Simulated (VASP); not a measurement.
# NaCl in VASP: further runs, part 2 of 2

VASP 6.6.1.

## 3. Single point, PBE

Input file INCAR:

```
ALGO = Normal ; EDIFF = 1E-7
ENCUT = 520 ; GGA = PE
ISIF = 2 ; ISMEAR = -1
LASPH = True ; LCHARG = True
LELF = True ; LREAL = Auto
LVHAR = True ; LWAVE = False
NBANDS = 102 ; NELM = 100
PREC = Accurate ; SIGMA = 0.05
```

Input file KPOINTS:

```
k-points
0
Gamma
  1 2 1
```

Input file POSCAR:

```
NaCl
1.0
    7.9573550000      0.0000000000      0.0000000000
    0.0000000000      5.6267000000      0.0000000000
    0.0000000000      0.0000000000     22.9466940000
Na Cl
12 12
Direct
    0.0000000000      0.0000000000      0.0435792624
    0.7776956036      0.4443634813      0.1253644643
    0.2619086367      0.5054472426      0.1208017155
    0.5000028276      0.0000000000      0.0435792624
    0.4692891042     -0.0081930794      0.2138783042
    0.2294104008      0.4950859296      0.3020086466
    0.7511918219      0.5133381911      0.2826681700
    0.0379146086      0.0112854782      0.2176958476
    0.0167769315     -0.0253079069      0.4109437290
    0.7674409399      0.4260223577      0.4822655499
    0.2920065776      0.5136758668      0.4743820613
    0.4895847929      0.0437023477      0.4095404767
    0.2314965211      0.0414097073      0.1257130984
    0.5000028276      0.4999911138      0.0435792624
    0.0000000000      0.4999911138      0.0435792624
    0.7627534526     -0.0025414541      0.1248589448
    0.7341509836      0.0366467023      0.2785107083
   -0.0061829590      0.5285335987      0.2074024258
    0.4666500364      0.4964899497      0.2229122853
    0.2690466870      0.0401656388      0.3221596976
    0.2611546173     -0.0219666945      0.4963895888
    0.5791497300      0.4707910498      0.3911108066
    0.0378894746      0.4995645760      0.4036311287
    0.7800707647     -0.0440755683      0.4913518261
```

Potentials or basis: VASP PAW PBE potentials, release 64 (Na_pv, Cl).

Run with:

```sh
$ cat potpaw_PBE.64/Na_pv/POTCAR potpaw_PBE.64/Cl/POTCAR > POTCAR
$ mpirun -np 1 vasp_std > vasp.out
```

Run time: 9.5 min. Hardware: 1 thread of Intel Xeon Platinum 8259CL at 2.50GHz (Skylake/Cascade Lake), shared host; peak memory 0.88 GiB.

It converged, with:

* Free energy: -77.3959 eV
* Largest force: 0.822 eV/Å
* Band gap on the k mesh: 4.08 eV

Forces in eV/Å, atoms in the order of the input:
```
Na  -0.106 -0.054  0.008
Na  -0.493  0.636 -0.168
Na  -0.203  0.271  0.153
Na   0.102 -0.004  0.263
Na   0.184  0.055  0.028
Na   0.018  0.281  0.235
Na  -0.230  0.144  0.480
Na  -0.556  0.081  0.198
Na   0.066  0.188 -0.071
Na   0.358  0.304  0.042
Na   0.086 -0.107  0.068
Na   0.323 -0.655  0.007
Cl   0.548 -0.504 -0.096
Cl   0.201  0.039 -0.221
Cl   0.197  0.075 -0.484
Cl  -0.406 -0.515 -0.207
Cl   0.552 -0.363  0.420
Cl   0.619 -0.060  0.330
Cl  -0.072  0.181 -0.498
Cl  -0.406 -0.583 -0.382
Cl   0.261  0.290 -0.085
Cl  -0.563  0.543  0.135
Cl  -0.117 -0.195 -0.151
Cl  -0.362 -0.047 -0.004
```

Levels at points of the mesh, in eV from the valence-band top:
| k point | band 80 | band 81 | band 82 | band 83 | band 84 | band 85 | band 86 | band 87 | band 88 | band 89 |
| --- | --- | --- | --- | --- | --- | --- | --- | --- | --- | --- |
| (0.00, 0.00, 0.00) | -0.40 | -0.35 | -0.21 | -0.19 | 0.00 | 4.08 | 4.35 | 5.21 | 6.10 | 6.22 |
| (0.00, 0.50, 0.00) | -0.39 | -0.35 | -0.26 | -0.17 | -0.01 | 5.11 | 5.50 | 6.09 | 6.30 | 6.34 |

Caveat: the k points lie up to 0.79 Å⁻¹ apart.

## 4. Single point, PBE

Input file INCAR:

```
ALGO     = Normal         # electronic algorithm
EDIFF    = 1E-6           # SCF threshold, eV
ENCUT    = 520            # plane-wave cutoff, eV
GGA      = PE             # functional
ISIF     = 2              # what is computed and relaxed
ISMEAR   = -1             # smearing method
LASPH    = T              # aspherical terms in the spheres
LCHARG   = F              # write CHGCAR
LREAL    = Auto         
LWAVE    = F              # write WAVECAR
NBANDS   = 102            # bands
NELM     = 100            # most SCF steps
PREC     = Accurate       # precision mode
SIGMA    = 0.05           # smearing width, eV
```

KPOINTS is that of step 3.

Input file POSCAR:

```
NaCl
1.0
    7.9573550000      0.0000000000      0.0000000000
    0.0000000000      5.6267000000      0.0000000000
    0.0000000000      0.0000000000     22.9466940000
Na Cl
12 12
Direct
    0.0000000000      0.0000000000      0.0435792624
    0.7478741366      0.5070467592      0.1158206058
    0.2747898014      0.5265253168      0.1275434274
    0.5000028276      0.0000000000      0.0435792624
    0.4916206453      0.0405744042      0.2234221627
    0.2875578631      0.5099969787      0.3034990574
    0.7839665316      0.5257433309      0.2996030714
   -0.0075904619     -0.0048696394      0.2206853850
    0.0873782808     -0.0352249098      0.4135759164
    0.7943342983      0.4841558996      0.4912472359
    0.2848308263      0.5225976149      0.4939796556
    0.5413984923      0.0340341586      0.4068821417
    0.2722261354      0.0179679030      0.1311430745
    0.5000028276      0.4999911138      0.0435792624
    0.0000000000      0.4999911138      0.0435792624
    0.7419299503     -0.0427426378      0.1179777793
    0.7476604977     -0.0367177920      0.2977378789
    0.0271572652      0.5118630814      0.2231432554
    0.4899618026      0.5624433505      0.2190598785
    0.2534761865      0.0120319192      0.3094607005
    0.3083059635     -0.0306040841      0.5103523845
    0.5828946930      0.5186876855      0.3949370659
    0.0276348108      0.4346242025      0.4022017289
    0.7898981508     -0.0180923099      0.5075981751
```

Potentials or basis: VASP PAW PBE potentials, release 64 (Na_pv, Cl).

Run with:

```sh
$ cat potpaw_PBE.64/Na_pv/POTCAR potpaw_PBE.64/Cl/POTCAR > POTCAR
$ mpirun -np 1 vasp_std > vasp.out
```

OUTCAR:

```text
EDIFF = 1E-6
   ENCUT = 520
   GGA = PE
   ISIF = 2
   ISMEAR = -1
   LASPH = T
   LREAL = Auto
   NELM = 100
   PREC = Accurate

 ion  position               nearest neighbor table
   1  0.000  0.000  0.044-  16 2.68
   2  0.748  0.507  0.116-  16 2.53  14 2.58  15 2.60
   3  0.275  0.527  0.128-  14 2.64  19 2.72
   4  0.500  0.000  0.044-  16 2.58  13 2.71
   5  0.492  0.041  0.223-  19 2.69  17 2.69
   6  0.288  0.510  0.303-  19 2.54
   7  0.784  0.526  0.300-  17 2.48  18 2.61  22 2.71
   8  0.992  0.995  0.221-  17 2.64
   9  0.087  0.965  0.414-  23 2.70
  10  0.794  0.484  0.491-
  11  0.285  0.523  0.494-  21 2.55
  12  0.541  0.034  0.407-
  13  0.272  0.018  0.131-   4 2.71
  14  0.500  0.500  0.044-   2 2.58   3 2.64
  15  0.000  0.500  0.044-   2 2.60
  16  0.742  0.957  0.118-   2 2.53   4 2.58   1 2.68
  17  0.748  0.963  0.298-   7 2.48   8 2.64   5 2.69
  18  0.027  0.512  0.223-   7 2.61
  19  0.490  0.562  0.219-   6 2.54   5 2.69   3 2.72
  20  0.253  0.012  0.309-
  21  0.308  0.969  0.510-  11 2.55
  22  0.583  0.519  0.395-   7 2.71
  23  0.028  0.435  0.402-   9 2.70
[... 312 lines left out ...]
     96       4.1965      0.00000

 k-point     2 :       0.0000    0.5000    0.0000
  band No.  band energies     occupation
      1     -25.6564      2.00000
      2     -25.6453      2.00000
      3     -25.5849      2.00000
      4     -25.1124      2.00000
      5     -25.1028      2.00000
      6     -25.0394      2.00000
[... 88 lines left out ...]
     95       3.9760      0.00000
     96       4.3204      0.00000
 [bands above 96 left out]

------------------------ aborting loop because EDIFF is reached ----------------------------------------

  FORCE on cell =-STRESS in cart. coord.  units (eV):
  Direction    XX          YY          ZZ          XY          YZ          ZX
  --------------------------------------------------------------------------------------
  -------------------------------------------------------------------------------------
  Total       10.0125188     -2.2551595     -1.6662728     -0.4556363      0.3746854     -1.7093563
  in kB       15.6138970     -3.5167801     -2.5984482     -0.7105363      0.5842984     -2.6656342
  external PRESSURE =       3.1662229 kB  Pullay stress =       0.0000000 kB

 VOLUME and BASIS-vectors are now :
 -----------------------------------------------------------------------------
  energy-cutoff  :      520.00
  volume of cell :     1027.41
      direct lattice vectors                 reciprocal lattice vectors
     7.957355000  0.000000000  0.000000000     0.125669899  0.000000000  0.000000000
     0.000000000  5.626700000  0.000000000     0.000000000  0.177724066  0.000000000
     0.000000000  0.000000000 22.946694000     0.000000000  0.000000000  0.043579262

 POSITION                                       TOTAL-FORCE (eV/Angst)
 -----------------------------------------------------------------------------------
      0.00000      0.00000      1.00000         0.131628      0.024992      0.256170
      5.95110      2.85300      2.65770         0.072592     -0.450825      0.382621
      2.18660      2.96260      2.92670        -0.346405     -0.112391      0.040742
      3.97870      0.00000      1.00000        -0.140207      0.036198      0.028069
      3.91200      0.22830      5.12680         0.075908      0.037730     -0.144913
      2.28820      2.86960      6.96430        -0.321081     -0.010593      0.372419
[... 16 lines left out ...]
      0.21990      2.44550      9.22920         0.477105      0.465185      0.335011
      6.28550      5.52490     11.64770         0.102250      0.032720     -0.349836
 -----------------------------------------------------------------------------------
    total drift:                               -0.001058     -0.000656      0.002383

  FREE ENERGIE OF THE ION-ELECTRON SYSTEM (eV)
  ---------------------------------------------------
  free  energy   TOTEN  =       -77.4341575990 eV

  energy  without entropy=      -77.4341575989  energy(sigma->0) =      -77.43415760
```

stdout:

```text
POSCAR found type information on POSCAR NaCl
 POSCAR found :  2 types and      24 ions
 scaLAPACK will be used
 LDA part: xc-table for (Slater+PW92), standard interpolation
 POSCAR, INCAR and KPOINTS ok, starting setup
 FFT: planning ... GRIDC
 FFT: planning ... GRID_SOFT
 FFT: planning ... GRID
 WAVECAR not read
 entering main loop
```

It took 8.7 min on 1 thread of Intel Xeon Platinum 8259CL at 2.50GHz (Skylake/Cascade Lake), shared host; peak memory 0.9 GiB.

Results:

```
Free energy            : -77.4342 eV
Largest force          : 1.061 eV/Å
Band gap on the k mesh : 3.85 eV
```

Forces in eV/Å, atoms in the order of the input:
```
Na   0.132  0.025  0.256
Na   0.073 -0.451  0.383
Na  -0.346 -0.112  0.041
Na  -0.140  0.036  0.028
Na   0.076  0.038 -0.145
Na  -0.321 -0.011  0.372
Na  -0.093 -0.679  0.154
Na   0.238  0.136 -0.164
Na  -0.388 -0.012  0.115
Na  -0.024  0.000 -0.154
Na   0.049 -0.492 -0.213
Na   0.254 -0.244  0.029
Cl  -0.440  0.098 -0.158
Cl  -0.151 -0.084 -0.538
Cl   0.312 -0.056 -0.232
Cl   0.355  0.819  0.322
Cl  -0.008  1.029  0.258
Cl  -0.081 -0.251 -0.308
Cl   0.580 -0.586 -0.269
Cl   0.142 -0.028  0.313
Cl  -0.073  0.394 -0.457
Cl  -0.725 -0.066  0.381
Cl   0.477  0.465  0.335
Cl   0.102  0.033 -0.350
```

Caveat: the k points lie up to 0.79 Å⁻¹ apart.

## 5. The runs side by side

| cell | gap on the mesh (eV) | largest force (eV/Å) |
| --- | --- | --- |
| as given, atomic positions A | 4.28 | 0.89 |
| as given, atomic positions B | 4.08 | 0.82 |
| as given, atomic positions C | 3.85 | 1.06 |

Alike in all rows: task single point; level PBE; potentials or basis VASP PAW PBE potentials, release 64 (Na_pv, Cl); no spin polarisation; k mesh 1 × 2 × 1; cutoff (eV) 520; smearing fermi-dirac 0.05 eV.

Caveats: all runs use coarse meshes.

Total energies depend on the potentials used, so only differences within one code and one set of settings carry meaning.
